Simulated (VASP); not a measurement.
# MnAs: magnetic moments, functional by functional, part 2 of 2

Aim: the magnetic moments of MnAs at several levels of theory. The starting structure is a measured crystal structure from the Crystallography Open Database. The reference starts from ferromagnetic moments.

VASP 6.6.1.

Results so far: PBEsol 3.17 μB on Mn; LDA 2.94 μB on Mn; PBE 3.20 μB on Mn; r2SCAN 3.68 μB on Mn.

The database entry behind the starting cell differs from later determinations by our own check (0.1 to 0.3 % short, probably kX units), so it need not match the best structure at ambient conditions.

## (6) Run with PBEsol + spin-orbit coupling

Level of this step: PBEsol, spin-orbit coupling, spin-polarised from a ferromagnetic start; plane waves and PAW (As, Mn_pv) (VASP).

Spin-orbit coupling is switched on in this step.

File INCAR:

```
SYSTEM = MnAs
PREC = Accurate
ENCUT = 400
EDIFF = 1E-06
NELM = 150
ISMEAR = 0
SIGMA = 0.03
LREAL = .FALSE.
ALGO = Normal
GGA = PS
LNONCOLLINEAR = .TRUE.
MAGMOM = 0 0 0 0 0 0 0 0 4 0 0 4
NBANDS = 48
GGA_COMPAT = .FALSE.
LASPH = .TRUE.
LSORBIT = .TRUE.
LORBMOM = .TRUE.
ISYM = -1
LMAXMIX = 4
LORBIT = 11
LWAVE = .FALSE.
LCHARG = .FALSE.
KPAR = 4
```

File POSCAR:

```
MnAs
1.0
    3.7100000000      0.0000000000      0.0000000000
   -1.8550000000      3.2129542480      0.0000000000
    0.0000000000      0.0000000000      5.6910000000
As Mn
2 2
Direct
    0.6666666667      0.3333333333      0.7500000000
    0.3333333333      0.6666666667      0.2500000000
    0.0000000000      0.0000000000      0.5000000000
    0.0000000000      0.0000000000      0.0000000000
```

File KPOINTS:

```
Automatic mesh
0
Gamma
6 6 4
0 0 0
```

The projector-augmented-wave data sets are As and Mn_pv (PBE family, release 64).

Command:

```bash
> mpirun -np 4 vasp_ncl
```

The log of the run:

```text
[banner, memory and clock lines left out]
running    4 mpi-ranks, on    1 nodes
[...]
[... a notice as in an earlier step ...]

 LDA part: xc-table for (Slater+PW92), standard interpolation
 POSCAR, INCAR and KPOINTS ok, starting setup
[...]
entering main loop
       N       E                     dE             d eps       ncg     rms          rms(c)
DAV:   1     0.349271108237E+03    0.34927E+03   -0.16880E+04 15960   0.135E+03
DAV:   2    -0.267779117869E+01   -0.35195E+03   -0.33772E+03 14304   0.420E+02
DAV:   3    -0.321351701914E+02   -0.29457E+02   -0.28312E+02 17600   0.126E+02
DAV:   4    -0.332218420938E+02   -0.10867E+01   -0.10775E+01 15848   0.216E+01
[...]
DAV:  33    -0.303145498453E+02    0.23223E-06   -0.38117E-05 12672   0.362E-02    0.209E-03
DAV:  34    -0.303145488909E+02    0.95439E-06   -0.17881E-05 12704   0.237E-02    0.123E-03
DAV:  35    -0.303145487182E+02    0.17263E-06   -0.68960E-06 12816   0.150E-02
   1 F= -.30314549E+02 E0= -.30314129E+02  d E =-.839905E-03  mag=    -0.0000    -0.0002     6.2399
```

The job ended after 5.4 min (4 MPI ranks of Intel Xeon 6975P-C (Granite Rapids), shared host; peak memory 2.3 GiB; 22 min of CPU time).

OUTCAR, selected parts (step 6):

```text
  Total       -3.3906505     -3.3914409     -4.5722390     -0.0000294      0.0001529     -0.0000133
  in kB      -80.0804635    -80.0991304   -107.9872472     -0.0006955      0.0036122     -0.0003141
  external PRESSURE =     -89.3889470 kB  Pullay stress =       0.0000000 kB

 POSITION                                       TOTAL-FORCE (eV/Angst)
 -----------------------------------------------------------------------------------
      1.85500      1.07098      4.26825        -0.000051     -0.000348     -0.000083
     -0.00000      2.14197      1.42275         0.000086      0.000219     -0.000206
      0.00000      0.00000      2.84550        -0.000026      0.000035      0.000100
      0.00000      0.00000      0.00000        -0.000009      0.000095      0.000188
 -----------------------------------------------------------------------------------
    total drift:                                0.000082      0.000379      0.000430

  FREE ENERGIE OF THE ION-ELECTRON SYSTEM (eV)
  ---------------------------------------------------
  free  energy   TOTEN  =       -30.3145487182 eV

  energy  without entropy=      -30.3137088128  energy(sigma->0) =      -30.31412877

 magnetization (x)
# of ion       s       p       d       tot
------------------------------------------
    1       -0.000  -0.000   0.000  -0.000
    2        0.000  -0.000  -0.000  -0.000
    3        0.000   0.000   0.000   0.000
    4       -0.000   0.000  -0.000  -0.000
--------------------------------------------------
tot         -0.000  -0.000  -0.000  -0.000

 magnetization (y)
# of ion       s       p       d       tot
------------------------------------------
    1       -0.000  -0.000  -0.000  -0.000
    2       -0.000   0.000  -0.000   0.000
    3       -0.000  -0.000  -0.000  -0.000
    4       -0.000  -0.000  -0.000  -0.000
--------------------------------------------------
tot         -0.000  -0.000  -0.000  -0.000

 magnetization (z)
# of ion       s       p       d       tot
------------------------------------------
    1        0.010  -0.137   0.008  -0.119
    2        0.010  -0.137   0.008  -0.119
    3        0.035   0.023   3.112   3.170
    4        0.035   0.023   3.112   3.170
--------------------------------------------------
tot          0.089  -0.226   6.239   6.103

[... 1 part as in an earlier step ...]

[... 2 further parts left out ...]
[key lines of the parts left out:]
E-fermi :   6.7061
```

PBEsol + spin-orbit coupling: the moments inside the Mn spheres have a mean size of 3.17 μB, and the cell carries 6.24 μB, with no gap.

## (7) Run with HSE06

HSE06 mixes in a quarter of exact exchange at short range, at far higher cost; in semiconductors this cures much of the gap error, while metals seldom gain. This run uses a 4×4×3 mesh. Its starting orbitals come from a semilocal run on the same mesh, not shown.

File INCAR:

```
SYSTEM = MnAs
PREC = Accurate
ENCUT = 400
EDIFF = 1E-06
NELM = 150
ISMEAR = 0
SIGMA = 0.03
LREAL = .FALSE.
ALGO = Normal
LHFCALC = .TRUE.
AEXX = 0.25
GGA = PE
HFSCREEN = 0.2
LASPH = .TRUE.
ISPIN = 2
MAGMOM = 0 0 4 4
LMAXMIX = 4
PRECFOCK = Fast
LORBIT = 11
LWAVE = .FALSE.
LCHARG = .FALSE.
KPAR = 4
```

POSCAR is that of step 6.

File KPOINTS:

```
Automatic mesh
0
Gamma
4 4 3
0 0 0
```

Command:

```bash
> mpirun -np 4 vasp_std
```

The log of the run:

```text
[banner, memory and clock lines left out]
running    4 mpi-ranks, on    1 nodes
[...]
LDA part: xc-table for (Slater+PW92), standard interpolation
 found WAVECAR, reading the header
 POSCAR, INCAR and KPOINTS ok, starting setup
[...]
reading WAVECAR
 the WAVECAR file was read successfully
 initial charge from wavefunction
 entering main loop
       N       E                     dE             d eps       ncg     rms          rms(c)
DAV:   1    -0.381757590222E+02   -0.38176E+02   -0.16036E+00   912   0.141E+01    0.690E+00
DAV:   2    -0.386836698351E+02   -0.50791E+00   -0.77379E-01   966   0.755E+00    0.494E+00
DAV:   3    -0.387864009716E+02   -0.10273E+00   -0.16936E-01   930   0.312E+00    0.370E+00
DAV:   4    -0.388121330367E+02   -0.25732E-01   -0.47263E-02   916   0.151E+00    0.232E+00
[...]
DAV:  10    -0.388085008485E+02   -0.51577E-06   -0.11307E-05   866   0.248E-02    0.957E-02
DAV:  11    -0.388084994538E+02    0.13947E-05   -0.39122E-06   858   0.139E-02    0.568E-02
DAV:  12    -0.388084997501E+02   -0.29628E-06   -0.12049E-06   604   0.795E-03
   1 F= -.38808500E+02 E0= -.38808478E+02  d E =-.443931E-04  mag=     7.9563
```

Run time: 5.8 min. Hardware: 4 MPI ranks; peak memory 1.1 GiB; 23 min of CPU time.

OUTCAR, selected parts (step 7):

```text
 POSITION                                       TOTAL-FORCE (eV/Angst)
 -----------------------------------------------------------------------------------
      1.85500      1.07098      4.26825        -0.000000     -0.000000      0.000000
     -0.00000      2.14197      1.42275         0.000000     -0.000000      0.000000
      0.00000      0.00000      2.84550         0.000000      0.000000     -0.000000
      0.00000      0.00000      0.00000         0.000000      0.000000     -0.000000
 -----------------------------------------------------------------------------------
    total drift:                                0.000001      0.000004      0.000001

  FREE ENERGIE OF THE ION-ELECTRON SYSTEM (eV)
  ---------------------------------------------------
  free  energy   TOTEN  =       -38.8084997501 eV

  energy  without entropy=      -38.8084553569  energy(sigma->0) =      -38.80847755

 magnetization (x)
# of ion       s       p       d       tot
------------------------------------------
    1        0.028  -0.232   0.011  -0.194
    2        0.028  -0.232   0.011  -0.194
    3        0.043   0.039   4.015   4.096
    4        0.043   0.039   4.015   4.096
--------------------------------------------------
tot          0.141  -0.386   8.051   7.805

[... 1 part as in an earlier step ...]

[... 2 further parts left out ...]
[key lines of the parts left out:]
E-fermi :   7.0336
```

HSE06: the moments inside the Mn spheres have a mean size of 4.10 μB, and the cell carries 7.96 μB, with no gap.

## (8) Run with PBEsol from an antiferromagnetic start

File INCAR:

```
SYSTEM = MnAs
PREC = Accurate
ENCUT = 400
EDIFF = 1E-06
NELM = 150
ISMEAR = 0
SIGMA = 0.03
LREAL = .FALSE.
ALGO = Normal
GGA = PS
ISPIN = 2
MAGMOM = 0 0 4 -4
LMAXMIX = 4
LORBIT = 11
LWAVE = .FALSE.
LCHARG = .FALSE.
KPAR = 4
```

POSCAR is that of step 7.

File KPOINTS:

```
Automatic mesh
0
Gamma
6 6 4
0 0 0
```

Command:

```bash
> mpirun -np 4 vasp_std
```

The log of the run:

```text
[... set-up lines as in an earlier step ...]
 entering main loop
       N       E                     dE             d eps       ncg     rms          rms(c)
DAV:   1     0.288335873644E+03    0.28834E+03   -0.17945E+04  2144   0.146E+03
DAV:   2    -0.107952933608E+02   -0.29913E+03   -0.29409E+03  1860   0.420E+02
DAV:   3    -0.326545126822E+02   -0.21859E+02   -0.21406E+02  2580   0.110E+02
DAV:   4    -0.331604956047E+02   -0.50598E+00   -0.50200E+00  2022   0.162E+01
[...]
DAV:  13    -0.301122468652E+02    0.13025E-05   -0.11969E-04  2438   0.670E-02    0.278E-02
DAV:  14    -0.301122513666E+02   -0.45014E-05   -0.12275E-05  1878   0.230E-02    0.767E-03
DAV:  15    -0.301122509324E+02    0.43420E-06   -0.26075E-06  1584   0.105E-02
   1 F= -.30112251E+02 E0= -.30111497E+02  d E =-.150859E-02  mag=    -0.0000
```

The job ended after 10 s (4 MPI ranks; peak memory 0.74 GiB).

OUTCAR, selected parts (step 8):

```text
  Total       -4.7103017     -4.7103017     -4.4192428      0.0000000      0.0000000      0.0000000
  in kB     -111.2480143   -111.2480143   -104.3737781      0.0000000      0.0000000      0.0000000
  external PRESSURE =    -108.9566022 kB  Pullay stress =       0.0000000 kB

 POSITION                                       TOTAL-FORCE (eV/Angst)
 -----------------------------------------------------------------------------------
      1.85500      1.07098      4.26825         0.000000      0.000000      0.000000
     -0.00000      2.14197      1.42275         0.000000      0.000000      0.000000
      0.00000      0.00000      2.84550        -0.000000     -0.000000      0.000000
      0.00000      0.00000      0.00000        -0.000000     -0.000000      0.000000
 -----------------------------------------------------------------------------------
    total drift:                               -0.000000      0.000000     -0.000000

  FREE ENERGIE OF THE ION-ELECTRON SYSTEM (eV)
  ---------------------------------------------------
  free  energy   TOTEN  =       -30.1122509324 eV

  energy  without entropy=      -30.1107423416  energy(sigma->0) =      -30.11149664

 magnetization (x)
# of ion       s       p       d       tot
------------------------------------------
    1        0.000   0.000   0.000   0.000
    2        0.000   0.000   0.000   0.000
    3        0.034   0.033   2.966   3.033
    4       -0.034  -0.033  -2.966  -3.033
--------------------------------------------------
tot          0.000   0.000  -0.000  -0.000

[... 1 part as in an earlier step ...]

[... 2 further parts left out ...]
[key lines of the parts left out:]
E-fermi :   6.4979
```

PBEsol from an antiferromagnetic start: the moments inside the Mn spheres have a mean size of 3.03 μB, and the cell carries 0.00 μB, with no gap. Against the ferromagnetic start the energy is +35.5 meV an atom.

## (9) Comparison

| run | mean size of the moment on Mn (μB) | cell (μB) | gap on the mesh (eV) | core minutes |
| --- | --- | --- | --- | --- |
| PBEsol | 3.17 | 6.24 | none | 0.693 |
| LDA | 2.94 | 5.86 | none | 0.627 |
| PBE | 3.2 | 6.27 | none | 0.72 |
| r2SCAN | 3.68 | 7.1 | none | 2.4 |
| PBEsol + spin-orbit coupling | 3.17 | 6.24 | none | 21.7 |
| HSE06 | 4.1 | 7.96 | none | 23.2 |
| PBEsol from an antiferromagnetic start | 3.03 | 0.0 | none | 0.693 |

Core minutes are wall time times ranks of the run shown, on a shared host.

## (10) Outcome

```yaml
mean_size_of_the_moment_on_mn_pbesol: 3.17 μB
mean_size_of_the_moment_on_mn_lda: 2.94 μB
mean_size_of_the_moment_on_mn_pbe: 3.20 μB
mean_size_of_the_moment_on_mn_r2scan: 3.68 μB
mean_size_of_the_moment_on_mn_pbesol_spin_orbit_coupling: 3.17 μB
mean_size_of_the_moment_on_mn_hse06: 4.10 μB
mean_size_of_the_moment_on_mn_pbesol_from_an_antiferromagnetic_start: 3.03 μB
```

From the same magnetic start, the Mn moment of MnAs lies between 2.94 μB (LDA) and 4.10 μB (HSE06). With PBEsol the ferromagnetic start ends lower, by 35.5 meV an atom. LASPH is on in some of these runs and off in others, which adds a little to the differences. Not all runs use one mesh, which bears on small differences. Orbital moments aren't included. Moments are counted inside the PAW spheres, so the part between the atoms is missing from them. The magnetic order was set by hand and not searched for; longer or canted orders weren't tried. The orders are compared on one fixed geometry, and relaxing each could change the distance or its sign. Further runs on this material are not shown.

[Lines on the potential files, build, host, timing and source positions are cut from VASP's logs without a mark.]

[Logs are printed without paths, hosts, clocks, repeated set-up lines and the standing remarks that a program may print on its own settings, such as how far it seeks lower states.]

[Hosts, paths, dates, database ids (printed as entryN), source tags and the programs' standing remarks are cut or masked in the printed files.]
